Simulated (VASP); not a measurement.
# BaRhO3 (Pm-3m) in VASP: notebook

Runs on BaRhO3. Level: r2SCAN. Tasks: single point, relaxation of cell and atoms.

Everything below comes from runs of VASP 6.6.1. Logs are shortened: lines on timing, memory, paths and dates and some standing lists are left out, and cuts for length are marked.

## 1. The cell of the first run

It takes space group Pm-3m (No. 221, cubic). The conventional cell has a = 3.994 Å, b = 3.994 Å, c = 3.994 Å, α = 90.00°, β = 90.00°, γ = 90.00°. Ba (site symmetry m-3m) has 12 O at 2.82 Å and 8 Rh at 3.46 Å within 3.7 Å. Rh (site symmetry m-3m) has 6 O at 2.00 Å within 2.6 Å. Within 2.6 Å of O (site symmetry 4/mmm) lie 2 Rh at 2.00 Å.

## 2. Single point, r2SCAN

POSCAR

```
BaRhO3
1.0
    3.9944478133      0.0000000000      0.0000000000
    0.0000000000      3.9944478133      0.0000000000
    0.0000000000      0.0000000000      3.9944478133
Ba Rh O
1 1 3
Direct
    0.0000000000      0.0000000000      0.0000000000
    0.5000000000      0.5000000000      0.5000000000
    0.5000000000      0.0000000000      0.5000000000
    0.0000000000      0.5000000000      0.5000000000
    0.5000000000      0.5000000000      0.0000000000
```

INCAR.step1

```
  PREC = Accurate
  ENCUT = 520
  ISMEAR = 1
  SIGMA = 0.05
  LREAL = False
  LASPH = True
  NELM = 60
  NBANDS = 30
  GGA = PE
  ALGO = Normal
  EDIFF = 1E-4
  LWAVE = True
  LCHARG = False
```

INCAR.step2

```
  PREC = Accurate
  ENCUT = 520
  EDIFF = 1E-6
  ISMEAR = 1
  SIGMA = 0.05
  LREAL = False
  LASPH = True
  NELM = 60
  ALGO = Normal
  ISIF = 2
  LWAVE = False
  LCHARG = False
  METAGGA = R2SCAN
  LMIXTAU = True
  NBANDS = 30
  ISTART = 1
```

KPOINTS

```
Automatic mesh
0
Gamma
  6 6 6
```

Potentials or basis: VASP PAW PBE potentials, release 64 (Ba_sv, Rh_pv, O).

Launch:

```bash
> cat potpaw_PBE.64/Ba_sv/POTCAR potpaw_PBE.64/Rh_pv/POTCAR potpaw_PBE.64/O/POTCAR > POTCAR
> cp INCAR.step1 INCAR
> mpirun -np 1 vasp_std > vasp.out
> cp INCAR.step2 INCAR
> mpirun -np 1 vasp_std > vasp.out
```

OUTCAR:

```text
PREC = Accurate
   ENCUT = 520
   EDIFF = 1E-6
   ISMEAR = 1
   LREAL = False
   LASPH = True
   NELM = 60
   ISIF = 2
   METAGGA = R2SCAN
   ISTART = 1

 ion  position               nearest neighbor table
   1  0.000  0.000  0.000-   3 2.82   4 2.82   5 2.82   3 2.82   4 2.82   4 2.82   5 2.82   4 2.82
                             3 2.82   5 2.82   3 2.82   5 2.82   2 3.46   2 3.46   2 3.46   2 3.46
   2  0.500  0.500  0.500-   3 2.00   4 2.00   5 2.00   5 2.00   3 2.00   4 2.00   1 3.46   1 3.46
                             1 3.46   1 3.46   1 3.46   1 3.46   1 3.46   1 3.46
   3  0.500  0.000  0.500-   2 2.00   2 2.00   1 2.82   1 2.82   1 2.82   1 2.82
   4  0.000  0.500  0.500-   2 2.00   2 2.00   1 2.82   1 2.82   1 2.82   1 2.82
   5  0.500  0.500  0.000-   2 2.00   2 2.00   1 2.82   1 2.82   1 2.82   1 2.82

  LATTYP: Found a simple cubic cell.
 ALAT       =     3.9944478133

  Lattice vectors:

 A1 = (   3.9944478133,   0.0000000000,   0.0000000000)
 A2 = (   0.0000000000,   3.9944478133,   0.0000000000)
 A3 = (   0.0000000000,   0.0000000000,   3.9944478133)

Analysis of symmetry for initial positions (statically):
=====================================================================
 Subroutine PRICEL returns:
 Original cell was already a primitive cell.

 Routine SETGRP: Setting up the symmetry group for a
 simple cubic supercell.

 Subroutine GETGRP returns: Found 48 space group operations
 (whereof 48 operations were pure point group operations)
 out of a pool of 48 trial point group operations.

The static configuration has the point symmetry O_h .

Analysis of symmetry for dynamics (positions and initial velocities):
=====================================================================
 Subroutine PRICEL returns:
 Original cell was already a primitive cell.

 Routine SETGRP: Setting up the symmetry group for a
 simple cubic supercell.

 Subroutine GETGRP returns: Found 48 space group operations
 (whereof 48 operations were pure point group operations)
 out of a pool of 48 trial point group operations.

The dynamic configuration has the point symmetry O_h .

 Subroutine INISYM returns: Found 48 space group operations
 (whereof 48 operations are pure point group operations),
 and found     1 'primitive' translations
[... 85 lines left out ...]
   NGXF,Y,Z  is equivalent  to a cutoff of  24.97, 24.97, 24.97 a.u.
 SYSTEM =  unknown system
   PREC   = accura    normal or accurate (medium, high low for compatibility)
   ISTART =      1    job   : 0-new  1-cont  2-samecut
   ICHARG =      0    charge: 1-file 2-atom 10-const
   ISPIN  =      1    spin polarized calculation?
   LNONCOLLINEAR =      F non collinear calculations
   LSORBIT =      F    spin-orbit coupling
   LASPH  =      T    aspherical Exc in radial PAW
   ENCUT  =  520.0 eV  38.22 Ry    6.18 a.u.   7.43  7.43  7.43*2*pi/ulx,y,z
   NELM   =     60;   NELMIN=  2; NELMDL=  0     # of ELM steps
   EDIFF  = 0.1E-05   stopping-criterion for ELM
   LREAL  =      F    real-space projection
[... 7 lines left out ...]
   TEBEG  =    0.0;   TEEND  =   0.0 temperature during run
   PSTRESS=    0.0 pullay stress
   NELECT =      43.0000    total number of electrons
   NUPDOWN=      -1.0000    fix difference up-down
   EMIN   =  10.00;   EMAX   =-10.00  energy-range for DOS
   EFERMI =   0.00;   METHOD = LEGACY
   ISMEAR =     1;   SIGMA  =   0.05  broadening in eV -4-tet -1-fermi 0-gaus
   EFERMI_NEDOS =   21; number of points for ismear=-14 and -15
   IALGO  =     38    algorithm
   IMIX   =      4    mixing-type and parameters
     AMIX     =   0.40;   BMIX     =  1.00
     AMIX_MAG =   1.60;   BMIX_MAG =  1.00
  volume/ion in A,a.u.               =      12.75        86.02
  Fermi-wavevector in a.u.,A,eV,Ry     =   1.435845  2.713354 28.050463  2.061651
  Thomas-Fermi vector in A             =   2.555099
   LORBIT       =      0    0 simple, 1 ext, 2 COOP (PROOUT), +10 PAW based schemes
   METAGGA = R2SCAN    functional components
   LHFCALC =     F    Hartree Fock is set to
   AEXX    =    0.0000 exact exchange contribution
   IVDW    =     0    specifies the selected vdW correction
   LEPSILON=     F    determine dielectric tensor
   LRPA    =     F    only Hartree local field effects (RPA)
 non-spin polarized calculation
 Methfessel and Paxton  Order N= 1 SIGMA  =   0.05
  energy-cutoff  :      520.00
  volume of cell :       63.73
 maximum number of plane-waves:      1743
 NGX is ok and might be reduce to    30
   NGX = 15   NGY = 15   NGZ = 15

 number of electron      42.9999976 magnetization

 Free energy of the ion-electron system (eV)
  ---------------------------------------------------
  ext. energy  EPLUGINS =         0.00000000
  ---------------------------------------------------
  free energy    TOTEN  =       -77.13836387 eV

  energy without entropy =      -77.13950549  energy(sigma->0) =      -77.13874441

 E-fermi :   4.8875     XC(G=0): -12.3129

 val. band max:        4.8819378593   @ k =   0.5000   0.0000   0.0000
 cond. band min:       4.8927886031   @ k =   0.5000   0.5000   0.1667
 fundamental gap:      0.0108507438
 Fermi energy:         4.8874634535

 k-point     1 :       0.0000    0.0000    0.0000
  band No.  band energies     occupation
      1     -44.2030      2.00000
      2     -44.2030      2.00000
      3     -44.2030      2.00000
      4     -21.5872      2.00000
      5     -14.5018      2.00000
      6     -13.8965      2.00000
[... 649 lines left out ...]
     29      14.8584      0.00000
     30      17.6343      0.00000

------------------------ aborting loop because EDIFF is reached ----------------------------------------

  FORCE on cell =-STRESS in cart. coord.  units (eV):
  Direction    XX          YY          ZZ          XY          YZ          ZX
  --------------------------------------------------------------------------------------
  -------------------------------------------------------------------------------------
  Total        1.5875576      1.5875576      1.5875576      0.0000000      0.0000000     -0.0000000
  in kB       39.9089059     39.9089059     39.9089059      0.0000000      0.0000000     -0.0000000
  external PRESSURE =      39.9089059 kB  Pullay stress =       0.0000000 kB

 VOLUME and BASIS-vectors are now :
 -----------------------------------------------------------------------------
  energy-cutoff  :      520.00
  volume of cell :       63.73
      direct lattice vectors                 reciprocal lattice vectors
     3.994447813  0.000000000  0.000000000     0.250347494  0.000000000  0.000000000
     0.000000000  3.994447813  0.000000000     0.000000000  0.250347494  0.000000000
     0.000000000  0.000000000  3.994447813     0.000000000  0.000000000  0.250347494

 POSITION                                       TOTAL-FORCE (eV/Angst)
 -----------------------------------------------------------------------------------
      0.00000      0.00000      0.00000         0.000000      0.000000      0.000000
      1.99722      1.99722      1.99722         0.000000      0.000000      0.000000
      1.99722      0.00000      1.99722         0.000000      0.000000      0.000000
      0.00000      1.99722      1.99722         0.000000      0.000000      0.000000
      1.99722      1.99722      0.00000         0.000000      0.000000      0.000000
 -----------------------------------------------------------------------------------
    total drift:                                0.000000      0.000000     -0.000000

  FREE ENERGIE OF THE ION-ELECTRON SYSTEM (eV)
  ---------------------------------------------------
  free  energy   TOTEN  =       -77.1383638723 eV

  energy  without entropy=      -77.1395054949  energy(sigma->0) =      -77.13874441
```

OUTCAR.step1:

```text
PREC = Accurate
   ENCUT = 520
   ISMEAR = 1
   LREAL = False
   LASPH = True
[... 887 lines left out ...]
      1.99722      1.99722      1.99722         0.000000      0.000000      0.000000
      1.99722      0.00000      1.99722         0.000000      0.000000      0.000000
      0.00000      1.99722      1.99722         0.000000      0.000000      0.000000
      1.99722      1.99722      0.00000         0.000000      0.000000      0.000000
 -----------------------------------------------------------------------------------
    total drift:                                0.000000      0.000000     -0.000000

  FREE ENERGIE OF THE ION-ELECTRON SYSTEM (eV)
  ---------------------------------------------------
  free  energy   TOTEN  =       -31.5404219274 eV

  energy  without entropy=      -31.5412629984  energy(sigma->0) =      -31.54070228
```

Wall time 2.3 min (1 thread of Intel Xeon Platinum 8259CL at 2.50GHz (Skylake/Cascade Lake), shared host); peak memory 0.19 GiB.

What came out:

```yaml
Free_energy: -77.1384 eV
Pressure: 4.0 GPa
Band_gap_on_the_k_mesh: zero (an odd number of electrons rules out a gap without spin polarisation)
```

Caveat: the cell stands under pressure; the PAW data sets were made with another functional, which shifts forces and pressure a little; spin-orbit coupling is left out, which moves the levels of the heavy elements; an odd number of electrons without spin polarisation forces a metal; a magnetic or distorted state may lie lower.

(Part 1 of 2 ends here.)
